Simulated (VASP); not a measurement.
# Sr2MoO4: the relaxed cell at several levels

Aim: relax Sr2MoO4 with several functionals and dispersion schemes, and compare the cells. The levels: LDA, PBEsol, r2SCAN, r2SCAN + rVV10, optB88-vdW, rev-vdW-DF2 and SCAN. The start is a computed cell from the Materials Project.

Method: LDA, no spin polarisation; plane waves and PAW (Sr_sv, Mo_sv, O), in the first sound run; inputs show where later runs differ, in VASP 6.6.1.

### Step 1. The structure

Before any relaxation, the start is as follows. Symmetry: I4/mmm, No. 139, tetragonal system. Conventional cell: a = 3.894 Å, b = 3.894 Å, c = 12.967 Å, α = 90.00°, β = 90.00°, γ = 90.00°. Nearest to Sr lie 9 O at 2.44 to 2.76 Å. Nearest to Mo lie 6 O at 1.95 to 2.12 Å. Nearest to O lie 2 Mo at 1.95 Å and 4 Sr at 2.74 Å. Nearest to O lie 1 Mo at 2.12 Å and 5 Sr at 2.44 to 2.76 Å. Farther neighbours and most contacts between anions are not listed.

As a file:

```xyz
7
Lattice="0.0000 -3.8936 0.0000 -3.8936 0.0000 0.0000 1.9468 -1.9468 -6.4837" Properties=species:S:1:pos:R:3 pbc="T T T"
Sr   -1.9468   -1.9468   -1.9314
Sr    0.0000   -3.8936   -4.5523
Mo    0.0000    0.0000    0.0000
O     0.0000   -1.9468    0.0000
O    -1.9468    0.0000    0.0000
O     0.0000   -3.8936   -2.1160
O    -1.9468   -1.9468   -4.3677
```

### Step 2. Relaxation with LDA

Properties are meant for the cell that this level of theory prefers, so cell and atoms are relaxed first (ISIF = 3) until forces and stress are small; EDIFFG sets the threshold. LDA, the lowest rung, knows the local density alone.

The input, INCAR:

```
SYSTEM = Sr2MoO4
PREC = Accurate
ENCUT = 560
EDIFF = 1E-06
NELM = 100
ISMEAR = -1
SIGMA = 0.05
LREAL = .FALSE.
ALGO = Normal
GGA = CA
NBANDS = 36
LASPH = .TRUE.
LORBIT = 11
LWAVE = .FALSE.
LCHARG = .FALSE.
KPAR = 8
IBRION = 2
NSW = 60
ISIF = 3
EDIFFG = -0.01
```

The input, POSCAR:

```
Sr2MoO4
1.0
    0.0000000000     -3.8935614830      0.0000000000
   -3.8935614830      0.0000000000      0.0000000000
    1.9467807415     -1.9467807415     -6.4837030641
Sr Mo O
2 1 4
Direct
    0.3510579900      0.6489420100      0.2978840200
    0.6489420100      0.3510579900      0.7021159800
    0.0000000000      0.0000000000      0.0000000000
    0.5000000000      0.0000000000      0.0000000000
    0.0000000000      0.5000000000      0.0000000000
    0.8368215200      0.1631784800      0.3263569600
    0.1631784800      0.8368215200      0.6736430400
```

The input, KPOINTS:

```
Automatic mesh
0
Gamma
5 5 5
0 0 0
```

PAW data sets: Sr_sv, Mo_sv and O (PBE family, release 64).

Launch:

```sh
> mpirun -np 8 vasp_std
```

Log:

```text
[banner, memory and clock lines left out]
running    8 mpi-ranks, on    1 nodes
 distrk:  each k-point on    1 cores,    8 groups
 distr:  one band on    1 cores,    1 groups

 POSCAR found type information on POSCAR SrMoO
 POSCAR found :  3 types and       7 ions
|                                                                             |
|           W    W    AA    RRRRR   N    N  II  N    N   GGGG   !!!           |
|           W    W   A  A   R    R  NN   N  II  NN   N  G    G  !!!           |
|           W    W  A    A  R    R  N N  N  II  N N  N  G       !!!           |
|           W WW W  AAAAAA  RRRRR   N  N N  II  N  N N  G  GGG   !            |
|           WW  WW  A    A  R   R   N   NN  II  N   NN  G    G                |
|           W    W  A    A  R    R  N    N  II  N    N   GGGG   !!!           |
|                                                                             |
|     For optimal performance we recommend to set                             |
|       NCORE = 2 up to number-of-cores-per-socket                            |
|     NCORE specifies how many cores store one orbital (NPAR=cpu/NCORE).      |
|     This setting can greatly improve the performance of VASP for DFT.       |
|     The default, NCORE=1 might be grossly inefficient on modern             |
|     multi-core architectures or massively parallel machines. Do your        |
|     Unfortunately you need to use the default for GW and RPA                |
|     calculations (for HF NCORE is supported but not extensively tested      |
|     yet).                                                                   |
|                                                                             |

|                                                                             |
|               ----> ADVICE to this user running VASP <----                  |
|                                                                             |
|     You enforced a specific xc type in the INCAR file but a different       |
|     [... a line on the potential file left out ...]
|     I HOPE YOU KNOW WHAT YOU ARE DOING!                                     |
|                                                                             |

 LDA part: xc-table for (Slater(with rela. corr.)+CA(PZ))
 , standard interpolation
 POSCAR, INCAR and KPOINTS ok, starting setup
 FFT: planning ... GRIDC
 FFT: planning ... GRID_SOFT
 FFT: planning ... GRID
 WAVECAR not read
 entering main loop
       N       E                     dE             d eps       ncg     rms          rms(c)
DAV:   1     0.457849698736E+03    0.45785E+03   -0.33372E+04  1296   0.168E+03
DAV:   2    -0.355979156314E+02   -0.49345E+03   -0.48469E+03  1588   0.407E+02
DAV:   3    -0.652688100043E+02   -0.29671E+02   -0.29464E+02  1812   0.960E+01
DAV:   4    -0.660458089139E+02   -0.77700E+00   -0.76972E+00  1896   0.118E+01
DAV:   5    -0.660548144018E+02   -0.90055E-02   -0.89720E-02  1716   0.127E+00    0.482E+01
DAV:   6    -0.580881466378E+02    0.79667E+01   -0.56940E+01  1464   0.378E+01    0.244E+01
DAV:   7    -0.576866315476E+02    0.40152E+00   -0.76590E+00  1464   0.150E+01    0.162E+01
DAV:   8    -0.575521339259E+02    0.13450E+00   -0.10153E+00  1584   0.629E+00    0.295E+00
DAV:   9    -0.575381645258E+02    0.13969E-01   -0.12793E-01  1696   0.193E+00    0.533E-01
DAV:  10    -0.575382692988E+02   -0.10477E-03   -0.10581E-02  1952   0.536E-01    0.245E-01
DAV:  11    -0.575382759841E+02   -0.66853E-05   -0.13576E-03  1776   0.230E-01    0.142E-01
DAV:  12    -0.575382458516E+02    0.30132E-04   -0.24551E-04  1616   0.102E-01    0.280E-02
DAV:  13    -0.575382455994E+02    0.25227E-06   -0.51510E-05  1924   0.360E-02    0.135E-02
DAV:  14    -0.575382453678E+02    0.23158E-06   -0.79853E-06  1392   0.148E-02
   1 F= -.57538245E+02 E0= -.57520521E+02  d E =-.575382E+02
 curvature:   0.00 expect dE= 0.000E+00 dE for cont linesearch  0.000E+00
 trial: gam= 0.00000 g(F)=  0.155E-01 g(S)=  0.340E+00 ort = 0.000E+00 (trialstep = 0.100E+01)
 search vector abs. value=  0.355E+00
 bond charge predicted
       N       E                     dE             d eps       ncg     rms          rms(c)
DAV:   1    -0.605530757690E+02   -0.30148E+01   -0.85018E+01  1448   0.642E+01    0.235E+01
DAV:   2    -0.578952623700E+02    0.26578E+01   -0.91377E+00  1460   0.186E+01    0.495E+00
DAV:   3    -0.575660183852E+02    0.32924E+00   -0.91663E-01  1804   0.615E+00    0.172E+00
DAV:   4    -0.575324549884E+02    0.33563E-01   -0.13550E-01  2048   0.198E+00    0.150E+00
DAV:   5    -0.575364195112E+02   -0.39645E-02   -0.28808E-02  2236   0.771E-01    0.105E+00
DAV:   6    -0.575414872318E+02   -0.50677E-02   -0.13366E-02  2168   0.490E-01    0.184E-01
DAV:   7    -0.575418041196E+02   -0.31689E-03   -0.11726E-03  2008   0.170E-01    0.870E-02
DAV:   8    -0.575418358222E+02   -0.31703E-04   -0.15735E-04  1808   0.603E-02    0.207E-02
DAV:   9    -0.575418333574E+02    0.24648E-05   -0.12949E-05  1740   0.225E-02    0.124E-02
DAV:  10    -0.575418330270E+02    0.33045E-06   -0.10479E-06   876   0.669E-03
   2 F= -.57541833E+02 E0= -.57529582E+02  d E =-.358766E-02
[...]
3 F= -.57633349E+02 E0= -.57618293E+02  d E =-.951035E-01
[...]
4 F= -.57642311E+02 E0= -.57628481E+02  d E =-.896240E-02
[...]
5 F= -.57643683E+02 E0= -.57630546E+02  d E =-.103340E-01
[...]
6 F= -.57645823E+02 E0= -.57632805E+02  d E =-.214041E-02
[...]
7 F= -.57645835E+02 E0= -.57632821E+02  d E =-.215186E-02
[...]
8 F= -.57645837E+02 E0= -.57632945E+02  d E =-.271880E-05
 trial-energy change:   -0.000003  1 .order   -0.000004   -0.000226    0.000218
 step:   0.5224(harm=  0.5224)  dis= 0.00053  next Energy=   -57.645892 (dE=-0.574E-04)
 bond charge predicted
       N       E                     dE             d eps       ncg     rms          rms(c)
DAV:   1    -0.576462347337E+02   -0.39726E-03   -0.12459E-02  1440   0.764E-01    0.236E-01
DAV:   2    -0.576459376161E+02    0.29712E-03   -0.10337E-03  1492   0.198E-01    0.700E-02
DAV:   3    -0.576458931495E+02    0.44467E-04   -0.12751E-04  1640   0.741E-02    0.324E-02
DAV:   4    -0.576458904027E+02    0.27469E-05   -0.13759E-05  1916   0.187E-02    0.251E-02
DAV:   5    -0.576458909109E+02   -0.50827E-06   -0.62672E-06  1900   0.110E-02
   9 F= -.57645891E+02 E0= -.57632939E+02  d E =-.562404E-04
 curvature:  -0.27 expect dE=-0.553E-05 dE for cont linesearch -0.196E-06
 trial: gam= 0.14966 g(F)=  0.859E-05 g(S)=  0.119E-04 ort =-0.128E-04 (trialstep = 0.926E+00)
 search vector abs. value=  0.218E-04
 reached required accuracy - stopping structural energy minimisation
```

It took 65 s on 8 MPI ranks of AMD EPYC 7R43, shared host; peak memory 1.9 GiB; 8.3 min of CPU time.

Lines that name or quote the potential files are left out of all logs, and their timing lines are given in words.

OUTCAR, selected parts (step 2):

```text
ion  position               nearest neighbor table
   1  0.351  0.649  0.298-   7 2.44   4 2.74   5 2.74   5 2.74   4 2.74   6 2.76   6 2.76   6 2.76
                             6 2.76   3 3.36   3 3.36   3 3.36   3 3.36   2 3.80   2 3.80   2 3.80
   2  0.649  0.351  0.702-   6 2.44   4 2.74   5 2.74   4 2.74   5 2.74   7 2.76   7 2.76   7 2.76
                             7 2.76   3 3.36   3 3.36   3 3.36   3 3.36   1 3.80   1 3.80   1 3.80
   3  0.000  0.000  0.000-   4 1.95   5 1.95   5 1.95   4 1.95   6 2.12   7 2.12   2 3.36   1 3.36
                             1 3.36   2 3.36   2 3.36   1 3.36   1 3.36   2 3.36
   4  0.500  0.000  0.000-   3 1.95   3 1.95   2 2.74   1 2.74   2 2.74   1 2.74
   5  0.000  0.500  0.000-   3 1.95   3 1.95   2 2.74   2 2.74   1 2.74   1 2.74
   6  0.837  0.163  0.326-   3 2.12   2 2.44   1 2.76   1 2.76   1 2.76   1 2.76
   7  0.163  0.837  0.674-   3 2.12   1 2.44   2 2.76   2 2.76   2 2.76   2 2.76

  LATTYP: Found a body centered tetragonal cell.
 ALAT       =     3.8935614830
 C/A-ratio  =     3.3304742162

 Subroutine GETGRP returns: Found 16 space group operations
 (whereof 16 operations were pure point group operations)

The static configuration has the point symmetry D_4h.

 Found     18 irreducible k-points:

   k-points           NKPTS =     18   k-points in BZ     NKDIM =     18   number of bands    NBANDS=     36

   dimension x,y,z NGX =    30 NGY =   30 NGZ =   54
   dimension x,y,z NGXF=    60 NGYF=   60 NGZF=  108

   ENCUT  =  560.0 eV  41.16 Ry    6.42 a.u.   7.51  7.51 13.59*2*pi/ulx,y,z

   NELECT =      58.0000    total number of electrons

 k-points in reciprocal lattice and weights: Automatic mesh
   0.00000000  0.00000000  0.00000000       0.008
   0.20000000  0.00000000  0.00000000       0.064
   0.40000000  0.00000000  0.00000000       0.064
   0.20000000  0.20000000  0.00000000       0.032
   0.40000000  0.20000000 -0.00000000       0.128
  -0.40000000  0.20000000 -0.00000000       0.128
  -0.20000000  0.20000000  0.00000000       0.064
   0.40000000  0.40000000  0.00000000       0.032
  -0.40000000  0.40000000  0.00000000       0.064
[...]
0.00000000  0.00000000  0.40000000       0.016
  -0.20000000  0.00000000  0.40000000       0.032

 average (electrostatic) potential at core
       1 -34.4086       2 -34.4086       3 -76.5648       4 -70.5826       5 -70.5826
       6 -69.1546       7 -69.1546

 E-fermi :   6.1380

 k-point     1 :       0.0000    0.0000    0.0000
  band No.  band energies     occupation
    ...
     27       2.8468      2.00000
     28       2.8684      2.00000
     29       4.2445      2.00000
     30       5.4138      2.00000
     31       5.4138      2.00000
     32       7.7475      0.00000
     33       8.3495      0.00000
     34       8.6007      0.00000
     35       9.2186      0.00000
     36       9.2326      0.00000

 k-point     2 :       0.2000    0.0000    0.0000
  band No.  band energies     occupation
    ...
     27       2.6299      2.00000
     28       2.8258      2.00000
     29       5.3796      2.00000
     30       5.5704      1.99998
     31       5.8823      1.98806
     32       8.6452      0.00000
     33       8.8649      0.00000
     34       9.2306      0.00000
     35       9.9847      0.00000
     36      10.0442      0.00000

 k-point     3 :       0.4000    0.0000    0.0000
  band No.  band energies     occupation
    ...
     25       1.6254      2.00000
     26       2.3440      2.00000
     27       2.4964      2.00000
     28       2.6669      2.00000
     29       5.8255      1.99615
     30       6.9390      0.00000
     31       7.1171      0.00000
     32       9.2718      0.00000
     33       9.7530      0.00000
     34      10.1113      0.00000
    ...

  Total        0.0144868      0.0144868      0.0362229      0.0000000      0.0000000      0.0000000
  in kB        0.2463218      0.2463218      0.6159029      0.0000000      0.0000000      0.0000000
  external PRESSURE =       0.3695155 kB  Pullay stress =       0.0000000 kB

  energy-cutoff  :      560.00
  volume of cell :       94.23
      direct lattice vectors                 reciprocal lattice vectors
    -0.000000000 -3.871416547 -0.000000000     0.000000000 -0.258303385  0.079529537
    -3.871416547  0.000000000  0.000000000    -0.258303385  0.000000000 -0.079529537
     1.935708274 -1.935708274 -6.286972341    -0.000000000  0.000000000 -0.159059074

 POSITION                                       TOTAL-FORCE (eV/Angst)
 -----------------------------------------------------------------------------------
     -1.93571     -1.93571     -1.84939         0.000000     -0.000000      0.005043
      0.00000     -3.87142     -4.43758        -0.000000      0.000000     -0.005043
      0.00000     -0.00000     -0.00000         0.000000      0.000000      0.000000
     -0.00000     -1.93571     -0.00000        -0.000000     -0.000000      0.000000
     -1.93571     -0.00000      0.00000         0.000000      0.000000      0.000000
      0.00000     -3.87142     -2.05209        -0.000000      0.000000      0.007978
     -1.93571     -1.93571     -4.23488         0.000000     -0.000000     -0.007978
 -----------------------------------------------------------------------------------
    total drift:                                0.000000     -0.000000     -0.000000

  FREE ENERGIE OF THE ION-ELECTRON SYSTEM (eV)
  ---------------------------------------------------
  free  energy   TOTEN  =       -57.6458909109 eV

  energy  without entropy=      -57.6199878745  energy(sigma->0) =      -57.63293939

 reached required accuracy - stopping structural energy minimisation

 total charge
# of ion       s       p       d       tot
------------------------------------------
    1        2.002   5.743   0.261   8.007
    2        2.002   5.743   0.261   8.007
    3        2.340   6.319   3.903  12.562
    4        1.549   3.507   0.000   5.056
    5        1.549   3.507   0.000   5.056
    6        1.539   3.419   0.000   4.958
    7        1.539   3.419   0.000   4.958
--------------------------------------------------
tot         12.520  31.658   4.426  48.604

[... 3 further parts left out ...]
```

CONTCAR:

```
Sr2MoO4
   1.00000000000000
    -0.0000000000000000   -3.8714165470337507   -0.0000000000000000
    -3.8714165470337507    0.0000000000000000    0.0000000000000000
     1.9357082735168754   -1.9357082735168754   -6.2869723411121345
  Sr              Mo              O
     2     1     4
Direct
     0.3529189644942994    0.6470810355057008    0.2941620710114013
     0.6470810355057008    0.3529189644942994    0.7058379289885988
     0.0000000000000000    0.0000000000000000    0.0000000000000000
     0.5000000000000000    0.0000000000000000    0.0000000000000000
     0.0000000000000000    0.5000000000000000    0.0000000000000000
     0.8367980503863955    0.1632019496136045    0.3264038992272089
     0.1632019496136045    0.8367980503863955    0.6735961007727912
```

This run has no spin polarisation, although Mo can carry a moment. The k-mesh is coarse for a metal. The PAW data sets were made with PBE, though LDA sets exist; this is a small mismatch. The run keeps the 16 symmetry operations of its start, so it cannot find a distortion of lower symmetry.

The steps of the relaxation:

| step | energy less that of the first step (eV) | largest force (eV/Å) | pressure (GPa) | volume (Å³) |
| --- | --- | --- | --- | --- |
| 1 | 0.0000 | 0.3855 | -6.38 | 98.29 |
| 2 | -0.0036 | 0.6116 | 7.99 | 90.54 |
| 3 | -0.0951 | 0.1458 | 0.27 | 94.24 |
| 4 | -0.1041 | 0.1489 | 0.07 | 94.30 |
| 5 | -0.1054 | 0.1499 | -0.02 | 94.33 |
| 6 | -0.1076 | 0.0241 | -0.14 | 94.32 |
| 7 | -0.1076 | 0.0205 | -0.15 | 94.32 |
| 8 | -0.1076 | 0.0046 | 0.19 | 94.14 |
| 9 | -0.1076 | 0.0080 | 0.04 | 94.23 |

| conventional cell, symmetrised | before | after | change |
| --- | --- | --- | --- |
| a (Å) | 3.894 | 3.871 | -0.6 % |
| b (Å) | 3.894 | 3.871 | -0.6 % |
| c (Å) | 12.967 | 12.574 | -3.0 % |
| volume (Å³/atom) | 14.04 | 13.46 | -4.1 % |

The atoms that moved most (Å, as changes of fractional coordinates times the final cell):

| atom | dx | dy | dz | length |
| --- | --- | --- | --- | --- |
| Sr1 | 0.000 | 0.000 | 0.023 | 0.023 |
| Sr2 | 0.000 | 0.000 | -0.023 | 0.023 |

The relaxed structure:

```
Sr Mo O
1.0
     0.00000   -3.87142    0.00000
    -3.87142    0.00000    0.00000
     1.93571   -1.93571   -6.28697
Sr Mo O
2 1 4
Direct
  0.35292 0.64708 0.29416
  0.64708 0.35292 0.70584
  0.00000 0.00000 0.00000
  0.50000 0.00000 0.00000
  0.00000 0.50000 0.00000
  0.83680 0.16320 0.32640
  0.16320 0.83680 0.67360
```

Numbers from this step:

* electrons: 58
* bands: 36
* irreducible k-points: 18
* symmetry operations: 16
* free energy (TOTEN): -57.6459 eV
* energy at zero smearing: -57.6329 eV
* Fermi energy: 6.138 eV
* pressure: 0.03695 GPa
* metallic: yes
* SCF cycles over all ionic steps: 68

It ends with a largest force of 0.008 eV/Å and a pressure of 0.04 GPa. The conventional cell has a = 3.871 and c = 12.574 Å.

(Continued in part 2 of 3.)

[Lines on the potential files, build, host, timing and source positions are cut from VASP's logs without a mark.]

[Logs are printed without paths, hosts, clocks, repeated set-up lines and the standing remarks that a program may print on its own settings, such as how far it seeks lower states.]

[Hosts, paths, dates, database ids (printed as entryN), source tags and the programs' standing remarks are cut or masked in the printed files.]

[A measured line is paired with the nearest computed mode of its activity, which favours agreement.]

[In band tables of VASP the shares of atoms and orbitals are scaled to a sum of 1 inside the atoms' spheres.]
